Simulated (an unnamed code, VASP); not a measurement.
# SnS2 (Berndtite-2T) in two plane-wave programs

Aim: how closely do two programs agree when they are given the same cell, functional and k mesh? The structure shown is the start of the unnamed-code relaxation below; VASP solves that cell, so the two are compared at the walk's first step.

Calculated with the unnamed code; plane waves, with VASP 6.6.1 beside it; PBE with D3(BJ).

### 1. The starting structure

The structure is trigonal, space group P-3m1 (No. 164). The conventional cell has a = 3.523 Å, b = 3.523 Å, c = 5.947 Å, α = 90.00°, β = 90.00°, γ = 120.00°. Nearest to S lie 3 Sn at 2.54 Å. Nearest to Sn lie 6 S at 2.54 Å. Farther neighbours and most contacts between anions are not listed.

### 2. The unnamed code: relaxation, PBE with D3(BJ)

The unnamed code runs on its PAW soft_1 files.

The two programs are compared at the cell with which this relaxation starts, whose forces are those of its first step.

input.yaml reads:

```yaml
crystal:
  lattice:
    - [3.522760957, 0.0, 0.0]
    - [-1.7613804785, 3.0508004802, 0.0]
    - [0.0, 0.0, 5.9474701542]
  atoms:
    - { symbol: S, position: [0.3333333333, 0.6666666667, 0.2550214567] }
    - { symbol: S, position: [0.6666666667, 0.3333333333, 0.7449785433] }
    - { symbol: Sn, position: [0.0, 0.0, 0.0] }
kpoints:
  mp_grid: { grid: [12, 12, 8] }
hamiltonian:
  xc: pbe
  dispersion: d3bj
  pseudopotentials: { kind: paw, paw: { folder: soft_1 } }
scf:
  occupations: { method: gaussian, width: 0.02 }
output:
  forces: true
  stress: true
  eigenvalues: true
relax:
  adjacent_minimum: "off"
  f_tol: 0.001
  max_steps: 60
  cell: { stress_tol: 0.01, fix: [a, b, gamma] }
```

On the command line:

```
$ dft run input.yaml --threads 4 --pin off --max-ram 10240MiB --backend cpu --events-out ev --progress --plain --runs-dir out
```

Numbers of over 12 decimals in the logs are rounded to 6 here.

Output:

```text
Engine: dft, aarch64-unknown-linux-gnu
Pseudopotentials: kind: paw
Pseudopotential: S, paw, valence charge 6, recommended cutoff 420 eV (normal), soft_1/S.paw
Pseudopotential: Sn, paw, valence charge 14, recommended cutoff 420 eV (normal), soft_1/Sn.paw
Functional definition: PBE
  parameter kappa = 0.804
  parameter beta = 0.066725
  exchange = pbe_x(kappa = kappa, mu = beta*pi^2/3)
  correlation = pbe_c(beta = beta)
Crystal: 3 atoms, lattice volume = 63.919 Å³
Basis set: ecut = 420 eV, 1273 PW (Γ), exchange–correlation on 48×48×80 points (8 copies of the dense FFT grid, shifted against one another)
Bands: 17, of which v1, the nominal top of the filled ones, is band 13 counted from 1 (12 counted from 0)
Symmetry: 12 space group operations
Space group: P-3m1 (ITA 164), of the structure as read, at distance tolerance 4.0e-5 Å
k-points: 131 of 1152
Non-local potential: S, projectors of the file, l = 0: 2, l = 1: 2, l = 2: 1
Non-local potential: Sn, projectors of the file, l = 0: 2, l = 1: 2, l = 2: 2, l = 3: 1
PAW form: soft (Blöchl's): semilocal exchange-correlation on the pseudo side does not see the compensation charge
PAW one-centre angular grid: S, 110 points (default); XC on 64 Gauss nodes
PAW one-centre angular grid: Sn, 590 points (default); XC on 64 Gauss nodes
Initial density: superposition of atomic densities (chi_scale 0.1, normalization cell, long waves kept (reshape's long-wave potential 0.10 eV rms))
Initial wavefunctions: pseudopotential atomic-orbital guess
Functional: x = pbe(κ = 0.804, μ = 0.219515), c = pbe(β = 0.066725)
SCF iter   1: F=—  HF=-7830.631854 eV  |F-HF|=—  |Δ(HF+E_count)|=         —  Δρ=3.45e-2  dr2=1.02e0  ethr=3.10e-3  ⟨swp⟩=7.2  Hψ=14102  notcnv=0
preconditioner: auto → Resta (q_TF=auto, 2.348 Å⁻¹)  ε∞=3.1  [insulator: Δε(μ)=1.532 eV  Ē_g=16.436 eV  σ=0.020 eV  W_gap=1.00  n_scr=22 (ndim 8)  ℏωp=23.7 eV  f_vac=0.003  D(μ)=0.00/eV (n_scr^D=0)  ε∞_Penn≈3.1]
SCF iter   2: F=—  HF=-7830.401173 eV  |F-HF|=—  |Δ(HF+E_count)|=   2.31e-1  Δρ=1.81e-2  dr2=2.17e-1  ethr=3.10e-3  ⟨swp⟩=2.2  Hψ=3832  notcnv=0
SCF iter   3: F=—  HF=-7830.362144 eV  |F-HF|=—  |Δ(HF+E_count)|=   3.90e-2  Δρ=4.01e-3  dr2=7.85e-3  ethr=8.36e-4  ⟨swp⟩=2.0  Hψ=3403  notcnv=0
SCF iter   4: F=—  HF=-7830.364628 eV  |F-HF|=—  |Δ(HF+E_count)|=   2.48e-3  Δρ=7.03e-4  dr2=4.94e-4  ethr=3.02e-5  ⟨swp⟩=2.3  Hψ=3891  notcnv=0
SCF iter   5: F=—  HF=-7830.364796 eV  |F-HF|=—  |Δ(HF+E_count)|=   1.69e-4  Δρ=2.28e-4  dr2=4.51e-5  ethr=1.90e-6  ⟨swp⟩=2.4  Hψ=3967  notcnv=0
SCF iter   6: F=—  HF=-7830.364864 eV  |F-HF|=—  |Δ(HF+E_count)|=   6.80e-5  Δρ=4.56e-5  dr2=1.63e-6  ethr=1.73e-7  ⟨swp⟩=2.0  Hψ=3269  notcnv=0
SCF iter   7: F=-7830.364867 eV  HF=-7830.364867 eV  |F-HF|=1.76e-7  |Δ(HF+E_count)|=   2.81e-6  Δρ=8.12e-6  dr2=5.36e-8  ethr=3.85e-10  ⟨swp⟩=6.3  Hψ=12958  notcnv=0
SCF 1 converged in 7 iterations: F = -7830.364867 eV  dr2 = 5.36e-8
  greatest PAW one-centre occupation: 0.993 electrons in one spin orbital (limit 2), on the Sn atom at site 2 (counted from 0), in its partial waves of l = 2
relax step   1: F+E_penalty+E_count = -7830.36486723 eV  Δ(F+E_penalty+E_count) = +0.000e0 eV  max|allowed force component| = 1.505e-1 eV/Å  Δτ_max = 0.0000 Å  P = +5.455 GPa  Ω = 63.919 Å³  fix = [a, b, gamma]  reactions: a +7.544, b +7.544 GPa  (7 SCF iters, dr2 threshold 1.00e-7 eV, accepted)
[...]
relax step   2: F+E_penalty+E_count = -7830.36516822 eV  Δ(F+E_penalty+E_count) = -3.010e-4 eV  max|allowed force component| = 1.462e-1 eV/Å  Δτ_max = 0.0182 Å  P = +4.132 GPa  Ω = 64.153 Å³  energy of the carried Pulay correction = -2.131e-5 eV  fix = [a, b, gamma]  reactions: a +6.642, b +6.642 GPa  (5 SCF iters, dr2 threshold 3.00e-7 eV, accepted)
[...]
relax step   3: F+E_penalty+E_count = -7830.36692794 eV  Δ(F+E_penalty+E_count) = -1.760e-3 eV  max|allowed force component| = 1.587e-3 eV/Å  Δτ_max = 0.0149 Å  P = +4.668 GPa  Ω = 64.318 Å³  energy of the carried Pulay correction = -3.625e-5 eV  fix = [a, b, gamma]  reactions: a +6.994, b +6.994 GPa  (5 SCF iters, dr2 threshold 3.00e-7 eV, accepted)
[...]
relax step   4: F+E_penalty+E_count = -7830.36692843 eV  Δ(F+E_penalty+E_count) = -4.853e-7 eV  max|allowed force component| = 2.293e-4 eV/Å  Δτ_max = 0.0010 Å  P = +4.660 GPa  Ω = 64.360 Å³  energy of the carried Pulay correction = -4.010e-5 eV  fix = [a, b, gamma]  reactions: a +6.987, b +6.987 GPa  (5 SCF iters, dr2 threshold 6.32e-10 eV, accepted)
[...]
relax step   5: F+E_penalty+E_count = -7830.36697246 eV  Δ(F+E_penalty+E_count) = -4.404e-5 eV  max|allowed force component| = 2.352e-4 eV/Å  Δτ_max = 0.0000 Å  P = +4.660 GPa  Ω = 64.360 Å³  fix = [a, b, gamma]  reactions: a +6.987, b +6.987 GPa  stress off target by 6.57e-3 GPa on what of the cell is left free  SCF on the basis re-selected at this cell (its energy is not comparable with the rows above)  (6 SCF iters)
basis re-selected at this cell: Δ(F+E_penalty+E_count) = -4.404e-5 eV, ΔP = +0.000 GPa vs the last step (what re-selecting the basis moved, of the pressure what is left beyond the Pulay correction that the steps carried, after the strain that the cell walked since its last selection, with what the two solves' SCF thresholds leave and, on support functions, any second-order correction that the steps lacked; it is no measure of the basis error at this ecutwfc). The dense FFT grid was sized anew with the basis: this SCF ran on 24×24×45 points, the steps before it on 24×24×40, so part of this shift can come from that change (see relax.cell in the input reference). [rest of the remark cut]
SCF converged after 6 iterations
Free energy (F): -7830.366972 eV
Harris-Foulkes:  -7830.366972 eV  (|F-HF|=9.09e-13)
Internal energy: -7830.366972 eV  (E = F + TS)
E sigma→0 (E₀):  -7830.366972 eV
Fermi energy:    8.015684 eV
--- Per-component energies (eV) ---
  E_band       = -101.298036
  E_kinetic    = 381.898444
  E_local      = -1732.144582  (includes V_loc(G=0)·N_el)
  E_nonlocal   = 214.931984
  E_hartree    = 813.258181
  E_xc         = -303.577301
  E_vxc        = -245.795341  (∫ρ·V_xc dr)
  E_paw        = -5589.347858  (= ΣΔE_a)
  E_vpaw       = -346.705220  (= ΣTr[D̂ρ^β])
  E_aug_tail   = 0.000301  (compensation charges beyond the density's cutoff)
  E_ewald      = -1614.348725
  E_disp       = -1.037416  (pairwise vdW)
  E_smearing   = -0.000000  (= −TS)
  E_closure    = -0.000000  (closes the sum)
  Σ components = -7830.366972   (vs F -7830.366972, Δ=0.00e0)
--- Forces (eV/Å), atoms counted from 1 ---
  atom   1  S     -0.00000000     0.00000000     0.00023522
  atom   2  S      0.00000000    -0.00000000    -0.00023522
  atom   3  Sn     0.00000000     0.00000000     0.00000000
  max |Σ_I F_I| component: 1.85e-17 eV/Å
--- Stress (GPa, compression-positive) ---
        6.986911       0.000000       0.000000
        0.000000       6.986911       0.000000
        0.000000       0.000000       0.006570
  P = ⅓ Tr σ = 4.6601 GPa (46.601 kbar)
--- Band table (eV; the first three rows and the last of 131) ---
  k-point 0: bands = [... 9 lower, 6.9065, 6.9188, 7.1830, 7.1830, 9.6463, 11.3941, 13.1225, 13.1225]
  k-point 1: bands = [... 9 lower, 6.8877, 6.8877, 7.2083, 7.2083, 9.9067, 11.4072, 13.0854, 13.0854]
  k-point 2: bands = [... 9 lower, 6.8514, 6.8514, 7.2604, 7.2604, 10.4035, 11.4377, 12.9991, 12.9991]
  k-point 130: bands = [... 9 lower, 3.0176, 3.4568, 6.7067, 6.7067, 10.2624, 12.1974, 12.1974, 14.2137]
--- Relaxed structure (4 steps of the walk, 4 accepted, 1 SCFs on fresh bases) ---
  F+E_penalty+E_count = -7830.36697246 eV   max|allowed force component| = 2.352e-4 eV/Å   (the final SCF, on the basis selected at the relaxed cell)
  cell:  # Å, volume = 64.3601 Å³
    - [3.522761, 0, 0]
    - [-1.761380, 3.050800, 0]
    - [0, 0, 5.988520]
  atoms:
    - { symbol: S, position: [0.333333, 0.666667, 0.255402] }
    - { symbol: S, position: [0.666667, 0.333333, 0.744598] }
    - { symbol: Sn, position: [0, 0, 0.0] }
```

Run time: 8.8 s. Hardware: 4 threads of Arm Neoverse V2, shared host; peak memory 0.44 GiB.

### 3. VASP: single point, PBE with D3(BJ), start cell, pair 1

The same cell, functional, mesh and smearing now go to VASP, with its own data sets.

Lines of VASP's logs that name or quote its potential files are left out.

INCAR reads:

```
SYSTEM = SnS2
PREC = Accurate
ENCUT = 400
EDIFF = 1E-06
NELM = 120
ISMEAR = 0
SIGMA = 0.02
LREAL = .FALSE.
ALGO = Normal
GGA = PE
IVDW = 12
NBANDS = 19
LORBIT = 11
LWAVE = .FALSE.
LCHARG = .FALSE.
ISIF = 2
LASPH = .TRUE.
GGA_COMPAT = .FALSE.
EFERMI = MIDGAP
KPAR = 2
```

POSCAR reads:

```
SnS2
1.0
    3.5227610000      0.0000000000      0.0000000000
   -1.7613800000      3.0508000000      0.0000000000
    0.0000000000      0.0000000000      5.9474700000
S Sn
2 1
Direct
    0.3333332933      0.6666667759      0.2550215470
    0.6666664228      0.3333332241      0.7449786212
    0.0000000000      0.0000000000      0.0000000000
```

KPOINTS reads:

```
Automatic mesh
0
Gamma
12 12 8
0 0 0
```

The projector-augmented-wave data sets are S and Sn_d (PBE family, release 64).

On the command line:

```
$ mpirun -np 2 vasp_std
```

Output:

```text
[banner, memory and clock lines left out]
running    2 mpi-ranks, on    1 nodes
 distrk:  each k-point on    1 cores,    2 groups
 distr:  one band on    1 cores,    1 groups

 POSCAR found type information on POSCAR S Sn
 POSCAR found :  2 types and       3 ions
 LDA part: xc-table for (Slater+PW92), standard interpolation
 POSCAR, INCAR and KPOINTS ok, starting setup
 FFT: planning ... GRIDC
 FFT: planning ... GRID_SOFT
 FFT: planning ... GRID
 WAVECAR not read
 entering main loop
       N       E                     dE             d eps       ncg     rms          rms(c)
DAV:   1     0.190938391577E+03    0.19094E+03   -0.10929E+04  5121   0.140E+03
DAV:   2     0.723855164994E+01   -0.18370E+03   -0.17738E+03  5404   0.364E+02
DAV:   3    -0.128054523016E+02   -0.20044E+02   -0.19666E+02  6129   0.112E+02
DAV:   4    -0.134596207728E+02   -0.65417E+00   -0.65314E+00  6240   0.214E+01
DAV:   5    -0.134771782516E+02   -0.17557E-01   -0.17556E-01  7125   0.346E+00    0.962E+00
DAV:   6    -0.130162492672E+02    0.46093E+00   -0.95401E-01  7640   0.111E+01    0.681E+00
DAV:   7    -0.129850964243E+02    0.31153E-01   -0.33209E-01  6460   0.383E+00    0.190E+00
DAV:   8    -0.129835806296E+02    0.15158E-02   -0.31791E-02  6596   0.180E+00    0.757E-01
DAV:   9    -0.129838031361E+02   -0.22251E-03   -0.28544E-03  5622   0.386E-01    0.180E-01
DAV:  10    -0.129837771928E+02    0.25943E-04   -0.42301E-04  6677   0.157E-01    0.866E-02
DAV:  11    -0.129838182660E+02   -0.41073E-04   -0.58060E-05  5437   0.524E-02    0.140E-02
DAV:  12    -0.129838228932E+02   -0.46272E-05   -0.41547E-06  6243   0.156E-02    0.182E-02
DAV:  13    -0.129838241139E+02   -0.12207E-05   -0.23081E-06  4528   0.112E-02    0.366E-03
DAV:  14    -0.129838241414E+02   -0.27442E-07   -0.10837E-07  3419   0.254E-03
   1 F= -.14028542E+02 E0= -.14028542E+02  d E =0.000000E+00
```

Parts of OUTCAR (step 3):

```text
ion  position               nearest neighbor table
   1  0.333  0.667  0.255-   3 2.54   3 2.54   3 2.54
   2  0.667  0.333  0.745-   3 2.54   3 2.54   3 2.54
   3  0.000  0.000  0.000-   2 2.54   2 2.54   1 2.54   2 2.54   1 2.54   1 2.54

  LATTYP: Found a hexagonal cell.
 ALAT       =     3.5227610000
 C/A-ratio  =     1.6882979004

 Subroutine GETGRP returns: Found 12 space group operations
 (whereof 12 operations were pure point group operations)

The static configuration has the point symmetry D_3d.

 Found    131 irreducible k-points:

   k-points           NKPTS =    131   k-points in BZ     NKDIM =    131   number of bands    NBANDS=     19

   dimension x,y,z NGX =    24 NGY =   24 NGZ =   40
   dimension x,y,z NGXF=    48 NGYF=   48 NGZF=   80

   ENCUT  =  400.0 eV  29.40 Ry    5.42 a.u.   5.74  5.74  9.70*2*pi/ulx,y,z

   NELECT =      26.0000    total number of electrons

 k-points in reciprocal lattice and weights: Automatic mesh
   0.00000000  0.00000000  0.00000000       0.001
   0.08333333  0.00000000  0.00000000       0.005
   0.16666667  0.00000000  0.00000000       0.005
   0.25000000  0.00000000  0.00000000       0.005
   0.33333333  0.00000000  0.00000000       0.005
   0.41666667 -0.00000000  0.00000000       0.005
   0.50000000  0.00000000  0.00000000       0.003
   0.08333333  0.08333333  0.00000000       0.005
   0.16666667  0.08333333  0.00000000       0.010
[...]
0.33333333  0.25000000  0.50000000       0.010
   0.33333333  0.33333333  0.50000000       0.002

 average (electrostatic) potential at core
       1 -85.1217       2 -85.1217       3-101.1010

 E-fermi :   6.1455

 k-point     1 :       0.0000    0.0000    0.0000
  band No.  band energies     occupation
    ...
      9       4.9913      2.00000
     10       4.9913      2.00000
     11       5.0774      2.00000
     12       5.2736      2.00000
     13       5.2736      2.00000
     14       7.8365      0.00000
     15       9.4880      0.00000
     16      11.2415      0.00000
     17      11.2415      0.00000
     18      13.9424      0.00000
    ...

 k-point     2 :       0.0833    0.0000    0.0000
  band No.  band energies     occupation
    ...
      9       4.2369      2.00000
     10       4.6931      2.00000
     11       4.8564      2.00000
     12       5.1760      2.00000
     13       5.3969      2.00000
     14       8.2750      0.00000
     15       9.9214      0.00000
     16      10.9547      0.00000
     17      11.3921      0.00000
     18      14.1309      0.00000
    ...

 k-point     3 :       0.1667    0.0000    0.0000
  band No.  band energies     occupation
    ...
      9       2.9598      2.00000
     10       4.0309      2.00000
     11       4.2049      2.00000
     12       5.1260      2.00000
     13       5.4387      2.00000
     14       8.6941      0.00000
     15      10.1853      0.00000
     16      11.2152      0.00000
     17      11.6900      0.00000
     18      13.3423      0.00000
    ...

 Edisp (eV)   -1.04472

  Total       2.94385     2.94385     0.45180     0.00000    -0.00000     0.00000
  in kB      73.78986    73.78983    11.32470     0.00001    -0.00000     0.00000
  external pressure =       52.97 kB  Pullay stress =        0.00 kB

  energy-cutoff  :      400.00
  volume of cell :       63.92
      direct lattice vectors                 reciprocal lattice vectors
     3.522761000  0.000000000  0.000000000     0.283868250  0.163891392  0.000000000
    -1.761380000  3.050800000  0.000000000     0.000000000  0.327782877  0.000000000
     0.000000000  0.000000000  5.947470000     0.000000000  0.000000000  0.168138721

 POSITION                                       TOTAL-FORCE (eV/Angst)
 -----------------------------------------------------------------------------------
     -0.00000      2.03387      1.51673        -0.000000     -0.000000      0.141012
      1.76138      1.01693      4.43074         0.000000      0.000000     -0.141012
      0.00000      0.00000      0.00000         0.000000     -0.000000      0.000000
 -----------------------------------------------------------------------------------
    total drift:                                0.000506     -0.000000     -0.000485

  FREE ENERGIE OF THE ION-ELECTRON SYSTEM (eV)
  ---------------------------------------------------
  free  energy   TOTEN  =       -14.0285422325 eV

  energy  without entropy=      -14.0285422325  energy(sigma->0) =      -14.02854223

 total charge
# of ion       s       p       d       tot
------------------------------------------
    1        1.368   2.354   0.000   3.722
    2        1.368   2.354   0.000   3.722
    3        1.019   1.099  10.175  12.292
--------------------------------------------------
tot          3.756   5.807  10.175  19.737

[... 3 further parts left out ...]
```

The run ends at a pressure of 5.30 GPa, with forces up to 0.14 eV/Å.

### 4. Side by side

Known differences besides the potentials themselves: the cutoff is 420 eV in the unnamed code and 400 eV in VASP. Total energies have different zeros and are not compared.

Forces (eV/Å; atoms numbered as in POSCAR):

| atom | unnamed code x, y, z | VASP x, y, z |
| --- | --- | --- |
| S1 | 0.000, 0.000, 0.150 | 0.000, 0.000, 0.141 |
| S2 | 0.000, 0.000, -0.150 | 0.000, 0.000, -0.141 |
| Sn3 | 0.000, 0.000, 0.000 | 0.000, 0.000, 0.000 |

The forces differ by 4.5 meV/Å r.m.s., which is 6.7 % of the r.m.s. force of 0.066 eV/Å (both taken over all components).

### 5. The unnamed code: relaxation, PBE with D3(BJ)

The two programs are compared at the cell with which this relaxation starts, whose forces are those of its first step. The cell compared in this pair holds 64.79 Å³, against 63.92 Å³ for the pair before.

The structure compared here is the start of the unnamed-code relaxation; VASP solves that cell, so the two are compared at the walk's first step.

input.yaml, the sections that differ from step 2:

```yaml
crystal:
  lattice:
    - [3.5594563836, 0.0, 0.0]
    - [-1.7797281918, 3.0825796519, 0.0]
    - [0.0, 0.0, 5.9046712462]
  atoms:
    - { symbol: S, position: [0.3333333333, 0.6666666667, 0.2547161433] }
    - { symbol: S, position: [0.6666666667, 0.3333333333, 0.7452838567] }
    - { symbol: Sn, position: [0.0, 0.0, 0.0] }
# kpoints, hamiltonian, scf, output, relax: as in step 2
```

On the command line:

```
$ dft run input.yaml --threads 4 --pin off --max-ram 10240MiB --backend cpu --events-out ev --progress --plain --runs-dir out
```

Output:

```text
[...]
Crystal: 3 atoms, lattice volume = 64.788 Å³
Basis set: ecut = 420 eV, 1285 PW (Γ), exchange–correlation on 48×48×80 points (8 copies of the dense FFT grid, shifted against one another)
Bands: 17, of which v1, the nominal top of the filled ones, is band 13 counted from 1 (12 counted from 0)
Symmetry: 12 space group operations
[...]
k-points: 131 of 1152
[...]
k-point 130: bands = [... 9 lower, 2.8866, 3.3391, 6.5926, 6.5926, 10.0897, 12.1120, 12.1120, 14.0597]
--- Relaxed structure (4 steps of the walk, 4 accepted, 1 SCFs on fresh bases) ---
[...]
cell:  # Å, volume = 65.2575 Å³
    - [3.559456, 0, 0]
    - [-1.779728, 3.082580, 0]
    - [0, 0, 5.947470]
  atoms:
    - { symbol: S, position: [0.333333, 0.666667, 0.255021] }
    - { symbol: S, position: [0.666667, 0.333333, 0.744979] }
    - { symbol: Sn, position: [0, 0, 0] }
[key lines of the parts left out:]
SCF converged after 7 iterations
Free energy (F): -7830.417117 eV
Fermi energy:    7.800924 eV
P = ⅓ Tr σ = 3.3429 GPa (33.429 kbar)
```

Wall time 9.1 s (4 threads of Arm Neoverse V2, shared host); peak memory 0.44 GiB.

(Continued in part 2 of 2.)

[Lines on the potential files, build, host, timing and source positions are cut from VASP's logs without a mark.]

[Logs are printed without paths, hosts, clocks, repeated set-up lines and the standing remarks that a program may print on its own settings, such as how far it seeks lower states.]

[Hosts, paths, dates, database ids (printed as entryN), source tags and the programs' standing remarks are cut or masked in the printed files.]

[VASP runs that did not converge can be left out without a line of their own.]
